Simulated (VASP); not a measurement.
# Li3CrSiO5 (P-1) in VASP: electric field gradients with PBEsol+U

Aim: the electric field gradients of Li3CrSiO5 with PBEsol+U.

Everything below comes from runs of VASP 6.6.1. Logs are shortened: lines on timing, memory, paths and dates and some standing lists are left out, and cuts for length are marked.

### Step 1. The cell of the first run

The typed cell holds 20 atoms: a = 5.097 Å, b = 5.733 Å, c = 6.249 Å, α = 76.34°, β = 76.04°, γ = 73.51°.

### Step 2. Electric field gradients, PBEsol+U, collinear spin, antiferromagnetic start

Contents of INCAR:

```
PREC     = Accurate       # precision mode
ENCUT    = 520            # plane-wave cutoff, eV
EDIFF    = 1E-8           # SCF threshold, eV
ISMEAR   = -1             # smearing method
SIGMA    = 0.02           # smearing width, eV
LREAL    = Auto         
LASPH    = True           # aspherical terms in the spheres
NELM     = 150            # most SCF steps
ALGO     = Normal         # electronic algorithm
ISIF     = 2              # what is computed and relaxed
LWAVE    = False          # write WAVECAR
LCHARG   = False          # write CHGCAR
ISPIN    = 2              # spin polarisation
MAGMOM   = -2.4 2.4 0 0 0 0 0 0 0 0 0 0 0 0 0 0 0 0 0 0 # initial moments
LORBIT   = 11             # projections on sites
LMAXMIX  = 4              # l up to which the mixer works
LDAU     = True           # DFT+U
LDAUTYPE = 2            
LDAUL    = 2 -1 -1 -1     # shell
LDAUU    = 3.7 0 0 0      # U, eV
LDAUJ    = 0 0 0 0      
LDAUPRINT= 1            
GGA      = PS             # functional
LEFG     = True         
NBANDS   = 75             # bands
KPAR     = 4
```

Contents of KPOINTS:

```
regular mesh
0
Gamma
  5 4 4
```

Contents of POSCAR:

```
Li3CrSiO5
1.0
    5.0971790000      0.0000000000      0.0000000000
    1.6274020000      5.4968440000      0.0000000000
    1.5080230000      1.0929920000      5.9650540000
Cr Si O Li
2 2 10 6
Direct
    0.0982605999      0.6551741356      0.7879648507
    0.9017394001      0.3448258644      0.2120351493
    0.1008178509      0.1516970031      0.7846676807
    0.8991821491      0.8483029969      0.2153323193
    0.3506892072      0.8802936977      0.7178385730
    0.3480512215      0.3337580583      0.7206030052
    0.8445539714      0.9541869507      0.9049844137
    0.9971326677      0.2439873731      0.5244182350
    0.8431784094      0.4213668323      0.8943234478
    0.1568215906      0.5786331677      0.1056765522
    0.0028673323      0.7560126269      0.4755817650
    0.1554460286      0.0458130493      0.0950155863
    0.6519487785      0.6662419417      0.2793969948
    0.6493107928      0.1197063023      0.2821614270
    0.4849976521      0.7579131285      0.0070702426
    0.7045901567      0.5526015044      0.5972905571
    0.6851729074      0.0524176162      0.6030221280
    0.3148270926      0.9475823838      0.3969778720
    0.2954098433      0.4473984956      0.4027094429
    0.5150023479      0.2420868715      0.9929297574
```

Potentials or basis: VASP PAW PBE potentials, release 64 (Cr_pv, Si, O, Li_sv).

The run is started by

```bash
$ cat potpaw_PBE.64/Cr_pv/POTCAR potpaw_PBE.64/Si/POTCAR potpaw_PBE.64/O/POTCAR potpaw_PBE.64/Li_sv/POTCAR > POTCAR
$ mpirun -np 4 vasp_std > vasp.out
```

OUTCAR:

```text
PREC = Accurate
   ENCUT = 520
   EDIFF = 1E-8
   ISMEAR = -1
   LREAL = Auto
   LASPH = True
   NELM = 150
   ISIF = 2
   ISPIN = 2
   LORBIT = 11
   GGA = PS

 ion  position               nearest neighbor table
   1  0.098  0.655  0.788-   5 1.98   6 1.99   7 2.01  10 2.01   9 2.02  11 2.04  19 2.78  18 2.80
                            16 2.82   3 2.85  17 2.86   3 2.89   2 2.95   4 2.97
   2  0.902  0.345  0.212-  14 1.98  13 1.99  12 2.01   9 2.01  10 2.02   8 2.04  16 2.78  17 2.80
                            19 2.82   4 2.85  18 2.86   4 2.89   1 2.95   3 2.97
   3  0.101  0.152  0.785-   8 1.75   5 1.77   6 1.77   9 1.87   7 1.88  12 1.95  19 2.73  18 2.79
                            16 2.82   1 2.85  15 2.86  17 2.86  17 2.87   1 2.89   4 2.97   2 2.97
   4  0.899  0.848  0.215-  11 1.75  14 1.77  13 1.77  10 1.87  12 1.88   7 1.95  16 2.73  17 2.79
                            19 2.82   2 2.85  20 2.86  18 2.86  18 2.87   2 2.89   3 2.97   1 2.97
   5  0.351  0.880  0.718-   3 1.77   1 1.98  15 1.99  18 1.99  17 2.10
   6  0.348  0.334  0.721-   3 1.77  20 1.98   1 1.99  19 2.00  17 2.11
   7  0.845  0.954  0.905-   3 1.88   4 1.95   1 2.01  20 2.06  17 2.13
   8  0.997  0.244  0.524-   3 1.75  16 2.03   2 2.04  19 2.07  17 2.08  18 2.14
   9  0.843  0.421  0.894-   3 1.87   2 2.01   1 2.02  16 2.04  20 2.10
  10  0.157  0.579  0.106-   4 1.87   1 2.01   2 2.02  19 2.04  15 2.10
  11  0.003  0.756  0.476-   4 1.75  19 2.03   1 2.04  16 2.07  18 2.08  17 2.14
  12  0.155  0.046  0.095-   4 1.88   3 1.95   2 2.01  15 2.06  18 2.13
  13  0.652  0.666  0.279-   4 1.77  15 1.98   2 1.99  16 2.00  18 2.11
  14  0.649  0.120  0.282-   4 1.77   2 1.98  20 1.99  17 1.99  18 2.10
  15  0.485  0.758  0.007-  13 1.98   5 1.99  12 2.06  10 2.10   3 2.86
  16  0.705  0.553  0.597-  13 2.00   8 2.03   9 2.04  11 2.07   4 2.73   2 2.78   1 2.82   3 2.82

  17  0.685  0.052  0.603-  14 1.99   8 2.08   5 2.10   6 2.11   7 2.13  11 2.14   4 2.79   2 2.80
                             1 2.86   3 2.86   3 2.87
  18  0.315  0.948  0.397-   5 1.99  11 2.08  14 2.10  13 2.11  12 2.13   8 2.14   3 2.79   1 2.80
                             2 2.86   4 2.86   4 2.87
  19  0.295  0.447  0.403-   6 2.00  11 2.03  10 2.04   8 2.07   3 2.73   1 2.78   2 2.82   4 2.82

  20  0.515  0.242  0.993-   6 1.98  14 1.99   7 2.06   9 2.10   4 2.86

  Warning from LATTYP: Got some problem with cell dimensions!
  Tried to take original basis but could not verify dimensions!
  LATTYP: Found a triclinic cell.
 ALAT       =    15.1930862527
 B/A-ratio  =     1.0938632798
 C/A-ratio  =     0.9344483553
 COS(alpha) =     0.0021888976
 COS(beta)  =     0.5604400712
 COS(gamma) =     0.8281063775

  Lattice vectors:

 A1 = (   8.8057140000,   3.3108600000, -11.9301080000)
 A2 = (  11.9411390000,   9.9006960000,  -5.9650540000)
 A3 = (   0.4537310000,  -7.6828280000, -11.9301080000)

Analysis of symmetry for initial positions (statically):
=====================================================================
 Subroutine PRICEL returns:
 Original cell was already a primitive cell.

 Routine SETGRP: Setting up the symmetry group for a
 triclinic supercell.

 Subroutine GETGRP returns: Found  2 space group operations
 (whereof  2 operations were pure point group operations)
 out of a pool of  2 trial point group operations.

The static configuration has the point symmetry S_2 .

Analysis of symmetry for dynamics (positions and initial velocities):
=====================================================================
 Subroutine PRICEL returns:
 Original cell was already a primitive cell.

 Routine SETGRP: Setting up the symmetry group for a
 triclinic supercell.

 Subroutine GETGRP returns: Found  2 space group operations
 (whereof  2 operations were pure point group operations)
 out of a pool of  2 trial point group operations.

The dynamic configuration has the point symmetry S_2 .

Analysis of structural, dynamic, and magnetic symmetry:
=====================================================================
 Subroutine PRICEL returns:
 Original cell was already a primitive cell.

 Routine SETGRP: Setting up the symmetry group for a
 triclinic supercell.

 Subroutine GETGRP returns: Found  2 space group operations
 (whereof  2 operations were pure point group operations)
 out of a pool of  2 trial point group operations.
[... 251 lines left out ...]
  ext. energy  EPLUGINS =         0.00000000
  ---------------------------------------------------
  free energy    TOTEN  =      -138.03641371 eV

  energy without entropy =     -138.03641371  energy(sigma->0) =     -138.03641371

 E-fermi :   5.2281     XC(G=0): -11.4359

 val. band max:        4.7148231319   @ k =   0.4000   0.0000   0.5000
 cond. band min:       7.9889504504   @ k =   0.0000   0.0000   0.0000
 fundamental gap:      3.2741273185
 Fermi energy:         5.2281051332

 spin component 1

 k-point     1 :       0.0000    0.0000    0.0000
  band No.  band energies     occupation
      1     -38.7297      1.00000
      2     -38.6979      1.00000
      3     -38.6444      1.00000
      4     -38.0743      1.00000
      5     -38.0573      1.00000
      6     -37.9876      1.00000
[... 3353 lines left out ...]
     66      12.9623      0.00000
     67      13.1645      0.00000

 [... further k-points ...]

 [bands above 67 left out]

------------------------ aborting loop because EDIFF is reached ----------------------------------------

  FORCE on cell =-STRESS in cart. coord.  units (eV):
  Direction    XX          YY          ZZ          XY          YZ          ZX
  --------------------------------------------------------------------------------------
  -------------------------------------------------------------------------------------
  Total       -3.0581340     -4.7885343     -5.0882336     -0.4690127      0.2840062     -0.4443125
  in kB      -29.3163174    -45.9045262    -48.7775463     -4.4961156      2.7225802     -4.2593313
  external PRESSURE =     -41.3327966 kB  Pullay stress =       0.0000000 kB

 VOLUME and BASIS-vectors are now :
 -----------------------------------------------------------------------------
  energy-cutoff  :      520.00
  volume of cell :      167.13
      direct lattice vectors                 reciprocal lattice vectors
     5.097179000  0.000000000  0.000000000     0.196186950 -0.058083336 -0.038955190
     1.627402000  5.496844000  0.000000000     0.000000000  0.181922572 -0.033334135
     1.508023000  1.092992000  5.965054000     0.000000000  0.000000000  0.167643076

 POSITION                                       TOTAL-FORCE (eV/Angst)
 -----------------------------------------------------------------------------------
      2.75535      4.46263      4.70025        -0.086109     -0.059678      0.000053
      5.47725      2.12721      1.26480         0.086109      0.059678     -0.000053
      1.94406      1.69149      4.68059        -0.026165      0.011067      0.043965
      6.28855      4.89835      1.28447         0.026165     -0.011067     -0.043965
      4.30263      5.62343      4.28195         0.136983      0.012230     -0.063203
      3.40392      2.62223      4.29844         0.101106     -0.071500     -0.053575
[... 12 lines left out ...]
      2.84115      2.89944      2.40218         0.003760     -0.001897     -0.020866
      4.51639      2.41598      5.92288         0.013115      0.002143     -0.008860
 -----------------------------------------------------------------------------------
    total drift:                               -0.000000     -0.000000     -0.000000

  FREE ENERGIE OF THE ION-ELECTRON SYSTEM (eV)
  ---------------------------------------------------
  free  energy   TOTEN  =      -138.0364137090 eV

  energy  without entropy=     -138.0364137090  energy(sigma->0) =     -138.03641371

 Electric field gradients (V/A^2)
---------------------------------------------------------------------
 ion       V_xx      V_yy      V_zz      V_xy      V_xz      V_yz
---------------------------------------------------------------------
   1       2.355   -14.429    12.075    -7.588     4.234    -3.034
   2       2.355   -14.429    12.075    -7.588     4.234    -3.034
   3      -0.231    -8.818     9.049    -1.961     0.648    -0.261
   4      -0.231    -8.818     9.049    -1.961     0.648    -0.261
   5       2.787    49.808   -52.595    -0.238   -14.916    13.078
   6       9.283    34.546   -43.828    25.471   -19.801    -2.875
[... 12 lines left out ...]
  19       0.232    -0.097    -0.134     0.206    -0.178     0.272
  20       0.112     0.765    -0.877     0.114    -0.890     0.227
---------------------------------------------------------------------

 Electric field gradients after diagonalization (V/A^2)
 (convention: |V_zz| > |V_xx| > |V_yy|)
----------------------------------------------------------------------
 ion       V_xx      V_yy      V_zz     asymmetry (V_yy - V_xx)/ V_zz
----------------------------------------------------------------------
   1      14.798     2.614   -17.412       0.700
   2      14.798     2.614   -17.412       0.700
   3       9.103     0.143    -9.245       0.969
   4       9.103     0.143    -9.245       0.969
   5      51.546     6.294   -57.840       0.782
   6     -50.767    -1.383    52.149       0.947
[... 12 lines left out ...]
  19       0.338     0.153    -0.490       0.377
  20       0.796     0.634    -1.429       0.113
----------------------------------------------------------------------

           NMR quadrupolar parameters

 Cq : quadrupolar parameter    Cq=e*Q*V_zz/h
 eta: asymmetry parameters     (V_yy - V_xx)/ V_zz
 Q  : nuclear electric quadrupole moment in mb (millibarn)
----------------------------------------------------------------------
 ion       Cq(MHz)       eta       Q (mb)
----------------------------------------------------------------------
   1      -0.042       0.700       1.000
   2      -0.042       0.700       1.000
   3      -0.022       0.969       1.000
   4      -0.022       0.969       1.000
   5      -0.140       0.782       1.000
   6       0.126       0.947       1.000
[... 12 lines left out ...]
  19      -0.001       0.377       1.000
  20      -0.003       0.113       1.000
----------------------------------------------------------------------

 total charge

# of ion       s       p       d       tot
------------------------------------------
    1        0.299   6.360   4.023  10.682
    2        0.299   6.360   4.023  10.682
    3        0.602   0.831   0.000   1.433
    4        0.602   0.831   0.000   1.433
    5        1.546   3.547   0.000   5.093
    6        1.545   3.544   0.000   5.089
[... 12 lines left out ...]
   19        2.021   0.065   0.000   2.085
   20        2.022   0.064   0.000   2.086
--------------------------------------------------
tot         29.386  50.195   8.046  87.627

 magnetization (x)

# of ion       s       p       d       tot
------------------------------------------
    1       -0.017  -0.027  -2.859  -2.904
    2        0.017   0.027   2.859   2.904
    3       -0.006  -0.005   0.000  -0.010
    4        0.006   0.005   0.000   0.010
    5        0.001   0.007   0.000   0.008
    6        0.001   0.007   0.000   0.008
[... 12 lines left out ...]
   19       -0.000   0.000   0.000  -0.000
   20        0.000   0.000   0.000   0.000
--------------------------------------------------
tot          0.000   0.000   0.000   0.000
```

Wall time 6.4 min (4 MPI ranks of Intel Xeon 6975P-C (Granite Rapids), shared host); peak memory 0.79 GiB.

Results:

```
Free energy                                           : -138.0364 eV
Largest force                                         : 0.290 eV/Å
Band gap on the k mesh                                : 3.27 eV, indirect (least direct gap 3.36 eV)
Net moment                                            : 0.00 μB per cell
Site moments                                          : Cr -2.90, +2.90; Si -0.01, +0.01; O +0.01, +0.02, -0.01, -0.02; Li -0.00, +0.00 μB
Valence electrons inside the program's atomic spheres : Cr 10.68; Si 1.43; O 5.09, 5.10, 5.07; Li 2.09, 2.08
```

Forces in eV/Å, atoms in the order of the input:
```
Cr  -0.086 -0.060  0.000
Cr   0.086  0.060  0.000
Si  -0.026  0.011  0.044
Si   0.026 -0.011 -0.044
O    0.137  0.012 -0.063
O    0.101 -0.071 -0.054
O   -0.087  0.102  0.009
O   -0.019 -0.006 -0.034
O   -0.246 -0.072 -0.135
O    0.246  0.072  0.135
O    0.019  0.006  0.034
O    0.087 -0.102 -0.009
O   -0.101  0.071  0.054
O   -0.137 -0.012  0.063
Li  -0.013 -0.002  0.009
Li  -0.004  0.002  0.021
Li  -0.011  0.004  0.023
Li   0.011 -0.004 -0.023
Li   0.004 -0.002 -0.021
Li   0.013  0.002 -0.009
```

Electric field gradients, principal values (V/Å²):
```
 atom    least   middle  greatest (by size)
 1 Cr    2.614   14.798             -17.412
 2 Cr    2.614   14.798             -17.412
 3 Si    0.143    9.103              -9.245
 4 Si    0.143    9.103              -9.245
  5 O    6.294   51.546             -57.840
  6 O   -1.383  -50.767              52.149
  7 O    3.683   30.351             -34.034
  8 O  -30.061  -55.765              85.826
  9 O   -1.876  -26.217              28.093
 10 O   -1.876  -26.217              28.093
 11 O  -30.061  -55.765              85.826
 12 O    3.683   30.351             -34.034
 13 O   -1.383  -50.767              52.149
 14 O    6.294   51.546             -57.840
15 Li    0.634    0.796              -1.429
16 Li    0.153    0.338              -0.490
17 Li   -0.135   -0.395               0.530
18 Li   -0.135   -0.395               0.530
19 Li    0.153    0.338              -0.490
20 Li    0.634    0.796              -1.429
```

Eigenvalues of the final occupation matrices:
```tsv
site	spin	trace	eigenvalues
site 1 d	1	0.59	0.04 0.05 0.06 0.21 0.23
site 1 d	2	3.46	0.29 0.32 0.94 0.95 0.95
site 2 d	1	3.46	0.29 0.32 0.94 0.95 0.95
site 2 d	2	0.59	0.04 0.05 0.06 0.21 0.23
```

Caveat: the cutoff is under 1.25 times the usual one of these potentials, so pressure, stress and relaxed cells hold a basis-set (Pulay) error; without QUAD_EFG the Cq values of the log hold for a quadrupole moment of 1 mb, not for the nuclei; the PAW data sets were made with another functional, which shifts forces and pressure a little. The state reached can hang on the start; a lower one may exist.
